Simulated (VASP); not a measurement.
# The defect Mg_Ti in a supercell of Mg2TiO4 (Imma), part 2 of 3

How easily does the defect Mg_Ti form in Mg2TiO4 (Imma)? The host is relaxed first, then a supercell is run with and without the defect. The start is a computed cell from the Materials Project.

VASP 6.6.1, plane waves and PAW; the level of theory is named at each step.

So far. Step 6 (Reference Mg): The run ended after 8 ionic steps, 0.012 eV below its first step, once forces and stress met EDIFFG = -0.02. Step 6 (Reference Mg): Energy at zero smearing: -3.44233 eV.

### 7. The defect cell, charge 0

This step: PBEsol, no spin polarisation; plane waves and PAW (Mg, Ti, O) (VASP 6.6.1).

System of this step: Mg17Ti7O32 (Mg_Ti). The cell holds 56 atoms: 17 Mg, 7 Ti and 32 O. Its edges and angles: a = 8.420 Å, b = 8.420 Å, c = 8.472 Å, α = 90.0°, β = 90.0°, γ = 89.8°. It derives from Mg2TiO4 (Mg2TiO4 (Imma)). Nearest the centre at fractional (0.500, 0.500, 0.500): Mg17 at 0.07 Å, O49 at 1.88 Å, O36 at 1.92 Å, O45 at 1.97 Å, O32 at 2.00 Å, O28 at 2.01 Å, O53 at 2.01 Å, Ti18 at 2.94 Å.

Atoms within 3.3 Å of the defect's centre start slightly displaced, with symmetry off, so that a distortion can develop. The atoms relax at the host's fixed cell.

INCAR reads:

```
SYSTEM = Mg17Ti7O32
PREC = Normal
ENCUT = 400
EDIFF = 1E-05
NELM = 120
ISMEAR = 0
SIGMA = 0.05
LREAL = Auto
ALGO = Fast
GGA = PS
LORBIT = 11
LWAVE = True
LCHARG = .TRUE.
KPAR = 4
IBRION = 2
NSW = 50
ISIF = 2
EDIFFG = -0.03
POTIM = 0.4
MAXMIX = 40
ISYM = 0
```

POSCAR reads:

```
Mg17Ti7O32
1.0
    5.9430868578      5.9646842298      0.0000000000
   -5.9430868578      5.9646842298      0.0000000000
    0.0000000000      0.0000000000      8.4723517090
Mg Ti O
17 7 32
Direct
    0.3750000000      0.3750000000      0.1360167200
    0.3750000000      0.8750000000      0.6360167200
    0.8750000000      0.3750000000      0.6360167200
    0.8750000000      0.8750000000      0.1360167200
    0.2500000000      0.0000000000      0.2500000000
    0.2467831000      0.5004795000      0.7488800000
    0.7500000000      0.0000000000      0.7500000000
    0.7517760400      0.4948782900      0.2512446700
    0.0000000000      0.2500000000      0.2500000000
    0.0000000000      0.7500000000      0.7500000000
    0.4969257500      0.2520221800      0.7494362000
    0.5019048900      0.7491747600      0.2512583500
    0.1250000000      0.1250000000      0.8639832800
    0.1250000000      0.6250000000      0.3639832800
    0.6250000000      0.1250000000      0.3639832800
    0.6250000000      0.6250000000      0.8639832800
    0.4945693100      0.5056923700      0.5024208800
    0.2578544500      0.2487600100      0.5012654600
    0.2500000000      0.7500000000      0.0000000000
    0.7500000000      0.2500000000      0.0000000000
    0.7487789500      0.7452654100      0.4976569600
    0.0000000000      0.0000000000      0.5000000000
    0.0000000000      0.5000000000      0.0000000000
    0.5000000000      0.0000000000      0.0000000000
    0.0123318400      0.2376681600      0.4982126800
    0.0123318400      0.7376681600      0.9982126800
    0.5123318400      0.2376681600      0.9982126800
    0.5097842000      0.7383168000      0.4943490100
    0.2376681600      0.0123318400      0.4982126800
    0.2376681600      0.5123318400      0.9982126800
    0.7376681600      0.0123318400      0.9982126800
    0.7364400000      0.5148163200      0.5018649800
    0.0076414300      0.0076414300      0.2719237300
    0.0076414300      0.5076414300      0.7719237300
    0.5076414300      0.0076414300      0.7719237300
    0.5026165600      0.5090798400      0.2741227100
    0.2423585700      0.2423585700      0.2719237300
    0.2423585700      0.7423585700      0.7719237300
    0.7423585700      0.2423585700      0.7719237300
    0.7423585700      0.7423585700      0.2719237300
    0.2576414300      0.2576414300      0.7280762700
    0.2576414300      0.7576414300      0.2280762700
    0.7576414300      0.2576414300      0.2280762700
    0.7576414300      0.7576414300      0.7280762700
    0.2665628300      0.4900886100      0.5017380500
    0.2623318400      0.9876681600      0.0017873200
    0.7623318400      0.4876681600      0.0017873200
    0.7623318400      0.9876681600      0.5017873200
    0.4922621600      0.4906497900      0.7213427100
    0.4923585700      0.9923585700      0.2280762700
    0.9923585700      0.4923585700      0.2280762700
    0.9923585700      0.9923585700      0.7280762700
    0.4881603200      0.2613061800      0.4975887700
    0.4876681600      0.7623318400      0.0017873200
    0.9876681600      0.2623318400      0.0017873200
    0.9876681600      0.7623318400      0.5017873200
```

KPOINTS reads:

```
Automatic mesh
0
Gamma
2 2 2
0 0 0
```

PAW data sets: Mg, Ti and O (PBE family, release 64).

On the command line:

```bash
$ mpirun -np 4 vasp_std
```

Wall time 5.4 min (4 MPI ranks of Intel Xeon 6975P-C (Granite Rapids), shared host); peak memory 2.2 GiB; 22 min of CPU time.

Step by step:

| step | energy less that of the first step (eV) | largest force (eV/Å) |
| --- | --- | --- |
| 1 | 0.0000 | 2.5980 |
| 2 | -0.6386 | 0.7460 |
| 3 | -0.6793 | 0.5634 |
| 4 | -0.7691 | 0.2294 |
| 5 | -0.7802 | 0.2135 |
| 6 | -0.7992 | 0.1289 |
| 7 | -0.8007 | 0.1711 |
| 8 | -0.8066 | 0.1050 |
| 9 | -0.8067 | 0.1463 |
| 10 | -0.8100 | 0.0567 |
| 11 | -0.8100 | 0.0746 |
| 12 | -0.8112 | 0.0362 |
| 13 | -0.8112 | 0.0469 |
| 14 | -0.8116 | 0.0177 |

The atoms that moved most (Å):

| atom | dx | dy | dz | length |
| --- | --- | --- | --- | --- |
| O45 | -0.057 | -0.145 | 0.014 | 0.156 |
| O49 | -0.014 | -0.017 | 0.147 | 0.149 |
| O36 | 0.037 | 0.047 | -0.110 | 0.125 |
| O32 | 0.065 | 0.094 | -0.046 | 0.123 |
| O28 | -0.029 | 0.116 | 0.015 | 0.120 |
| O53 | 0.035 | -0.099 | 0.049 | 0.116 |
| Ti18 | -0.054 | 0.020 | -0.027 | 0.064 |
| Mg17 | 0.059 | -0.001 | -0.021 | 0.063 |

This step gave:

```
electronic cycles       : 117
electrons               : 254
free energy (TOTEN)     : -410.2681 eV
energy at zero smearing : -410.2437 eV
Fermi energy            : 1.424 eV
```

Valence density in the ac plane at fractional y = 0.500, through the centre, with atoms of Mg and Ti and O within 0.45 Å of it. It is the smooth field of the valence electrons, not physical close to the nuclei.

Ten even steps from '_' (0.0 e/Å³) to '@' (6.9 e/Å³), each cell a mean:
```
..______--##**::________________..==##==..______
________..::::..__________________..::..________
________________________________________________
--..__________________________________________::
%%++..______________..----..________________..++
@@**..______________--%%%%--________________..**
==::________________--##%%--________________..--
..__________________..----..____________________
________________________________________________
__________....__________________________________
________..==++::________________..--==::________
________::##@@==..______________::**@@==..______
________..++**--________________::++##--________
__________..::..__________________::::..________
________________________________________________
______________________......____________________
::..________________..==**==..________________::
##--________________..**@@**..______________::**
@@==________________..==**==..______________--%%
==::__________________......________________..==
..____________________________________________..
__________....______________________....________
________..====..__________________--++--..______
..____..--@@%%--________________..++@@**::____..
```
Columns run along a (8.4 Å), rows up along c (8.5 Å). Atoms in or near the plane, at fractional coordinates: Mg at (0.25, 0.75), Mg at (0.75, 0.25), Mg at (0.50, 0.50), Ti at (0.00, 0.00), O at (0.24, 0.00), O at (0.75, 0.50), O at (0.01, 0.77), O at (0.51, 0.26), O at (0.25, 0.50), O at (0.76, 0.00), O at (0.49, 0.74), O at (0.99, 0.23).

The run ended after 14 ionic steps, 0.812 eV below its first step, once the forces on the free atoms met EDIFFG = -0.03.

The 6 first neighbours (O) lie 1.98 Å from the site on average (1.93 to 2.00) in the perfect crystal and 2.08 Å on average from the atom on it after the relaxation (+5.2 %).

Levels at the Fermi energy are partly filled: the carrier is shared among close levels or spread over a band.

### 8. Relaxing the defect, charge -1, spin collinear

This step: PBEsol, spin-polarised, with small moments to start from; plane waves and PAW (Mg, Ti, O) (VASP 6.6.1).

This cell carries charge -1, set by NELECT and balanced by a uniform background.

INCAR, as its differences from that of step 7:

```diff
@@ -10,5 +10,9 @@
 GGA = PS
+NELECT = 255
+ISPIN = 2
+MAGMOM = 0 0 0 0 0 0 0 0 0 0 0 0 0 0 0 0 0.6 0 0 0 0 0 0 0 0 0 0 0.6 0 0 0 0 0 0 0 0 0 0 0 0 0 0 0 0 0 0 0 0 0.6 0 0 0 0.6 0 0 0
+LMAXMIX = 4
 LORBIT = 11
 LWAVE = True
-LCHARG = .TRUE.
+LCHARG = .FALSE.
 KPAR = 4
```

POSCAR reads:

```
Mg17Ti7O32
1.0
    5.9430868578      5.9646842298      0.0000000000
   -5.9430868578      5.9646842298      0.0000000000
    0.0000000000      0.0000000000      8.4723517090
Mg Ti O
17 7 32
Direct
    0.3750000000      0.3750000000      0.1360167200
    0.3750000000      0.8750000000      0.6360167200
    0.8750000000      0.3750000000      0.6360167200
    0.8750000000      0.8750000000      0.1360167200
    0.2500000000      0.0000000000      0.2500000000
    0.2516113500      0.4985884400      0.7489644300
    0.7500000000      0.0000000000      0.7500000000
    0.7525587100      0.5039499200      0.2535647400
    0.0000000000      0.2500000000      0.2500000000
    0.0000000000      0.7500000000      0.7500000000
    0.5025487900      0.2418581900      0.7486629300
    0.5067821600      0.7464705000      0.2523478600
    0.1250000000      0.1250000000      0.8639832800
    0.1250000000      0.6250000000      0.3639832800
    0.6250000000      0.1250000000      0.3639832800
    0.6250000000      0.6250000000      0.8639832800
    0.5037218100      0.5024376800      0.4989464800
    0.2537396900      0.2507425200      0.5011361000
    0.2500000000      0.7500000000      0.0000000000
    0.7500000000      0.2500000000      0.0000000000
    0.7468090000      0.7469102800      0.4988885000
    0.0000000000      0.0000000000      0.5000000000
    0.0000000000      0.5000000000      0.0000000000
    0.5000000000      0.0000000000      0.0000000000
    0.0123318400      0.2376681600      0.4982126800
    0.0123318400      0.7376681600      0.9982126800
    0.5123318400      0.2376681600      0.9982126800
    0.5087193000      0.7330781700      0.4939806900
    0.2376681600      0.0123318400      0.4982126800
    0.2376681600      0.5123318400      0.9982126800
    0.7376681600      0.0123318400      0.9982126800
    0.7396698200      0.5156401500      0.4902425600
    0.0076414300      0.0076414300      0.2719237300
    0.0076414300      0.5076414300      0.7719237300
    0.5076414300      0.0076414300      0.7719237300
    0.5064056500      0.5044726700      0.2665616300
    0.2423585700      0.2423585700      0.2719237300
    0.2423585700      0.7423585700      0.7719237300
    0.7423585700      0.2423585700      0.7719237300
    0.7423585700      0.7423585700      0.2719237300
    0.2576414300      0.2576414300      0.7280762700
    0.2576414300      0.7576414300      0.2280762700
    0.7576414300      0.2576414300      0.2280762700
    0.7576414300      0.7576414300      0.7280762700
    0.2620077100      0.4893899400      0.5011622300
    0.2623318400      0.9876681600      0.0017873200
    0.7623318400      0.4876681600      0.0017873200
    0.7623318400      0.9876681600      0.5017873200
    0.4925912900      0.4900091100      0.7272670400
    0.4923585700      0.9923585700      0.2280762700
    0.9923585700      0.4923585700      0.2280762700
    0.9923585700      0.9923585700      0.7280762700
    0.4851037300      0.2657013900      0.4942174300
    0.4876681600      0.7623318400      0.0017873200
    0.9876681600      0.2623318400      0.0017873200
    0.9876681600      0.7623318400      0.5017873200
```

KPOINTS is that of step 7.

On the command line:

```bash
$ mpirun -np 4 vasp_std
```

Run time: 25 min. Hardware: 4 MPI ranks; peak memory 3.4 GiB.

Step by step:

| step | energy less that of the first step (eV) | largest force (eV/Å) |
| --- | --- | --- |
| 1 | 0.0000 | 2.1580 |
| 2 | -0.6811 | 0.7077 |
| 3 | -0.6885 | 0.6453 |
| 4 | -0.7871 | 0.3652 |
| 5 | -0.7933 | 0.4660 |
| 6 | -0.8216 | 0.1669 |
| 7 | -0.8217 | 0.1925 |
| 8 | -0.8308 | 0.0746 |
| 9 | -0.8310 | 0.0965 |
| 10 | -0.8345 | 0.0668 |
| 11 | -0.8349 | 0.0918 |
| 12 | -0.8365 | 0.0381 |
| 13 | -0.8365 | 0.0593 |
| 14 | -0.8372 | 0.0218 |

The atoms that moved most (Å):

| atom | dx | dy | dz | length |
| --- | --- | --- | --- | --- |
| O28 | -0.052 | 0.149 | 0.017 | 0.159 |
| O53 | 0.087 | -0.109 | 0.069 | 0.156 |
| O45 | -0.034 | -0.109 | 0.014 | 0.115 |
| O32 | 0.059 | 0.072 | 0.049 | 0.105 |
| O49 | -0.009 | -0.014 | 0.090 | 0.092 |
| Mg11 | -0.067 | 0.035 | -0.018 | 0.077 |
| O36 | -0.007 | 0.055 | -0.054 | 0.077 |
| Mg12 | -0.048 | -0.024 | -0.003 | 0.053 |

This step gave:

```yaml
electronic_cycles: 209
electrons: 255
free_energy_toten: -408.8024 eV
energy_at_zero_smearing: -408.7924 eV
fermi_energy: 1.562 eV
moment_of_the_cell_from_the_last_line_of_the_log: -0.9839 μB
```

Spin moment in the PAW sphere by element, in μB:

| element | atoms | mean | spread (r.m.s.) | least | largest |
| --- | --- | --- | --- | --- | --- |
| Mg | 17 | 0.000 | 0.001 | -0.001 | 0.001 |
| Ti | 7 | 0.007 | 0.003 | 0.002 | 0.011 |
| O | 32 | -0.027 | 0.036 | -0.160 | -0.004 |

The atoms nearest the centre:

| atom | distance (Å) | spin moment in the PAW sphere (μB) |
| --- | --- | --- |
| Mg17 | 0.01 | 0.001 |
| O49 | 2.02 | -0.160 |
| O36 | 2.03 | -0.157 |
| O28 | 2.11 | -0.030 |
| O45 | 2.11 | -0.029 |
| O32 | 2.12 | -0.030 |
| O53 | 2.12 | -0.028 |
| Ti18 | 2.92 | 0.010 |
| Ti21 | 2.92 | 0.011 |
| Mg6 | 2.96 | -0.001 |
| Mg11 | 2.96 | -0.001 |
| Mg12 | 2.97 | -0.001 |
| Mg8 | 2.97 | -0.001 |
| Mg16 | 3.43 | 0.000 |

The run ended after 14 ionic steps, 0.837 eV below its first step, once the forces on the free atoms met EDIFFG = -0.03.

The 6 first neighbours (O) lie 1.98 Å from the site on average (1.93 to 2.00) in the perfect crystal and 2.08 Å on average from the atom on it after the relaxation (+5.2 %).

Levels at the Fermi energy are partly filled: the carrier is shared among close levels or spread over a band.

[end of part 2 of 3]

[Lines on the potential files, build, host, timing and source positions are cut from VASP's logs without a mark.]

[Logs are printed without paths, hosts, clocks, repeated set-up lines and the standing remarks that a program may print on its own settings, such as how far it seeks lower states.]

[Hosts, paths, dates, database ids (printed as entryN), source tags and the programs' standing remarks are cut or masked in the printed files.]

[In band tables of VASP the shares of atoms and orbitals are scaled to a sum of 1 inside the atoms' spheres.]

[Runs that stopped without an error message from VASP are left out.]
